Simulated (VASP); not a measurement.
# BIr (P-6m2) in VASP: notebook, part 2 of 2

VASP 6.6.1.

## (5) Single point, PBEsol

This run uses another cell than the first one, of 11.26 Å³/atom, 1.095 times its volume.

Input file INCAR:

```
PREC = Accurate ; ENCUT = 520
EDIFF = 1E-6 ; ISMEAR = 0
SIGMA = 0.15 ; LREAL = False
LASPH = True ; NELM = 80
ALGO = Normal ; ISIF = 2
LWAVE = False ; LCHARG = True
GGA = PS ; LELF = True
LVHAR = True ; NBANDS = 13
```

Input file KPOINTS:

```
regular mesh
0
Gamma
  9 9 9
```

Input file POSCAR:

```
BIr
1.0
    3.0821322224      0.0000000000      0.0000000000
   -1.5411167692      2.6691684494      0.0000000000
    0.0000000000      0.0000000000      2.7385698685
B Ir
1 1
Direct
    0.3333333333      0.6666666667      0.5000000000
    0.0000000000      0.0000000000      0.0000000000
```

Potentials or basis: VASP PAW PBE potentials, release 64 (B, Ir).

Command:

```bash
$ cat potpaw_PBE.64/B/POTCAR potpaw_PBE.64/Ir/POTCAR > POTCAR
$ mpirun -np 1 vasp_std > vasp.out
```

OUTCAR:

```text
PREC = Accurate
   ENCUT = 520
   EDIFF = 1E-6
   ISMEAR = 0
   LREAL = False
   LASPH = True
   NELM = 80
   ISIF = 2
   GGA = PS

 ion  position               nearest neighbor table
   1  0.333  0.667  0.500-   2 2.25   2 2.25   2 2.25   2 2.25   2 2.25   2 2.25
   2  0.000  0.000  0.000-   1 2.25   1 2.25   1 2.25   1 2.25   1 2.25   1 2.25

  LATTYP: Found a base centered orthorhombic cell.
 ALAT       =     3.0820754109
 B/A-ratio  =     1.7320910711
 C/A-ratio  =     0.8885473272

  Lattice vectors:

 A1 = (   3.0821322224,   0.0000000000,   0.0000000000)
 A2 = (  -1.5411167692,   2.6691684494,   0.0000000000)
 A3 = (   0.0000000000,   0.0000000000,   2.7385698685)

Analysis of symmetry for initial positions (statically):
=====================================================================
 Subroutine PRICEL returns:
 Original cell was already a primitive cell.

 Routine SETGRP: Setting up the symmetry group for a
 base centered orthorhombic supercell.

 Subroutine GETGRP returns: Found  4 space group operations
 (whereof  4 operations were pure point group operations)
 out of a pool of  8 trial point group operations.

The static configuration has the point symmetry C_2v.
[... 166 lines left out ...]
 Fermi energy:         8.4877220678

 k-point     1 :       0.0000    0.0000    0.0000
  band No.  band energies     occupation
      1      -4.3460      2.00000
      2       2.4332      2.00000
      3       3.7266      2.00000
      4       3.7269      2.00000
      5       7.4704      2.00000
      6       7.4704      2.00000
      7      11.2474      0.00000
      8      14.0762      0.00000
      9      14.0763      0.00000
     10      16.6396      0.00000
     11      22.1805      0.00000
     12      22.1809      0.00000
     13      22.5592      0.00000
[... 354 lines left out ...]
  band No.  band energies     occupation
      1      -0.8875      2.00000
      2       1.1989      2.00000
      3       3.3722      2.00000
      4       4.9501      2.00000
      5       6.9316      2.00000
      6       7.0557      2.00000
      7       8.3099      1.90641
      8       9.6368      0.00000
      9      15.7533      0.00000
     10      20.1496      0.00000
     11      20.8236      0.00000
     12      24.3093      0.00000
     13      26.9230      0.00000

 [... further k-points ...]
[... 5 lines left out ...]
  --------------------------------------------------------------------------------------
  -------------------------------------------------------------------------------------
  Total       -2.0671205     -2.0670240     -2.5355408      0.0000741      0.0000000      0.0000000
  in kB     -147.0026971   -146.9958331   -180.3142785      0.0052664      0.0000000      0.0000000
  external PRESSURE =    -158.1042696 kB  Pullay stress =       0.0000000 kB

 VOLUME and BASIS-vectors are now :
 -----------------------------------------------------------------------------
  energy-cutoff  :      520.00
  volume of cell :       22.53
      direct lattice vectors                 reciprocal lattice vectors
     3.082132222  0.000000000  0.000000000     0.324450714  0.187330416  0.000000000
    -1.541116769  2.669168449  0.000000000     0.000000000  0.374648517  0.000000000
     0.000000000  0.000000000  2.738569868     0.000000000  0.000000000  0.365154094

 POSITION                                       TOTAL-FORCE (eV/Angst)
 -----------------------------------------------------------------------------------
     -0.00003      1.77945      1.36928        -0.000081      0.000047      0.000000
      0.00000      0.00000      0.00000         0.000081     -0.000047      0.000000
 -----------------------------------------------------------------------------------
    total drift:                                0.000007      0.000008      0.000000

  FREE ENERGIE OF THE ION-ELECTRON SYSTEM (eV)
  ---------------------------------------------------
  free  energy   TOTEN  =       -17.2375445823 eV

  energy  without entropy=      -17.2296956148  energy(sigma->0) =      -17.23362010
```

stdout:

```text
POSCAR found type information on POSCAR B Ir
 POSCAR found :  2 types and       2 ions
 scaLAPACK will be used
 -----------------------------------------------------------------------------
|                                                                             |
|                                                                             |
|     You enforced a specific xc type in the INCAR file but a different       |
|     I HOPE YOU KNOW WHAT YOU ARE DOING!                                     |
|                                                                             |
 -----------------------------------------------------------------------------

 LDA part: xc-table for (Slater+PW92), standard interpolation
 POSCAR, INCAR and KPOINTS ok, starting setup
 FFT: planning ... GRIDC
 FFT: planning ... GRID_SOFT
 FFT: planning ... GRID
 WAVECAR not read
 entering main loop
```

It took 14 s on 1 thread of Intel Xeon Platinum 8488C (Sapphire Rapids), shared host; peak memory 0.16 GiB.

What came out:

```yaml
Free_energy: -17.2375 eV
Pressure: -15.8 GPa
Band_gap_on_the_k_mesh: zero (band 6 reaches 8.71 eV, above the bottom of band 7 at 7.53 eV)
```

Stress tensor (GPa, compression positive):
```
-14.70   0.00   0.00
  0.00 -14.70   0.00
  0.00   0.00 -18.03
```

Caveat: the PAW data sets were made with another functional, which shifts forces and pressure a little; spin-orbit coupling is left out, which moves the levels of the heavy elements.

## (6) Single point, PBEsol

This run uses another cell than the first one, of 11.59 Å³/atom, 1.126 times its volume.

Input file INCAR:

```
  ALGO = Normal
  EDIFF = 1E-7
  ENCUT = 520
  GGA = PS
  ISIF = 2
  ISMEAR = 0
  LASPH = T
  LCHARG = F
  LREAL = F
  LWAVE = F
  NBANDS = 13
  NELM = 80
  PREC = Accurate
  SIGMA = 0.15
```

Input file KPOINTS:

```
k-points
0
Gamma
  9 9 9
```

Input file POSCAR:

```
BIr
1.0
    3.1114876293      0.0000000000      0.0000000000
   -1.5557949551      2.6945906313      0.0000000000
    0.0000000000      0.0000000000      2.7646530561
B Ir
1 1
Direct
    0.3333333333      0.6666666667      0.5000000000
    0.0000000000      0.0000000000      0.0000000000
```

Potentials or basis: VASP PAW PBE potentials, release 64 (B, Ir).

Command:

```bash
$ cat potpaw_PBE.64/B/POTCAR potpaw_PBE.64/Ir/POTCAR > POTCAR
$ mpirun -np 1 vasp_std > vasp.out
```

Run time: 17 s. Hardware: 1 thread of Intel Xeon Platinum 8488C (Sapphire Rapids), shared host; peak memory 0.16 GiB.

Results (log left out):

| Item | Value |
| --- | --- |
| Free energy | -17.1591 eV |
| Pressure | -22.8 GPa |
| Band gap on the k mesh | zero (band 6 reaches 8.28 eV, above the bottom of band 7 at 7.17 eV) |

Stress tensor (GPa, compression positive):
```
-20.94   0.00   0.00
  0.00 -20.94   0.00
  0.00   0.00 -26.58
```

Levels at points of the mesh, in eV from the Fermi level:
| k point | band 3 | band 4 | band 5 | band 6 | band 7 | band 8 | band 9 | band 10 |
| --- | --- | --- | --- | --- | --- | --- | --- | --- |
| (0.00, 0.00, 0.00) | -4.56 | -4.56 | -0.98 | -0.98 | 2.77 | 5.49 | 5.49 | 8.07 |

Caveat: the PAW data sets were made with another functional, which shifts forces and pressure a little; spin-orbit coupling is left out, which moves the levels of the heavy elements.

## (7) Overview

| cell | gap on the mesh (eV) | pressure (GPa) |
| --- | --- | --- |
| a = 2.991, b = 2.991, c = 2.657 Å, angles 90.0, 90.0, 120.0°, 2 atoms | none | 14.0 |
| a = 3.022, b = 3.022, c = 2.685 Å, angles 90.0, 90.0, 120.0°, 2 atoms | none | 2.3 |
| a = 3.052, b = 3.052, c = 2.712 Å, angles 90.0, 90.0, 120.0°, 2 atoms | none | -7.5 |
| a = 3.082, b = 3.082, c = 2.739 Å, angles 90.0, 90.0, 120.0°, 2 atoms | none | -15.8 |
| a = 3.111, b = 3.111, c = 2.765 Å, angles 90.0, 90.0, 120.0°, 2 atoms | none | -22.8 |

Alike in all rows: task single point; level PBEsol; potentials or basis VASP PAW PBE potentials, release 64 (B, Ir); no spin polarisation; k mesh 9 × 9 × 9; cutoff (eV) 520; smearing gaussian 0.15 eV.

Caveats: the PAW data sets were made with another functional, which shifts forces and pressure a little; spin-orbit coupling is left out, which moves the levels of the heavy elements.

Total energies depend on the potentials used, so only differences within one code and one set of settings carry meaning.
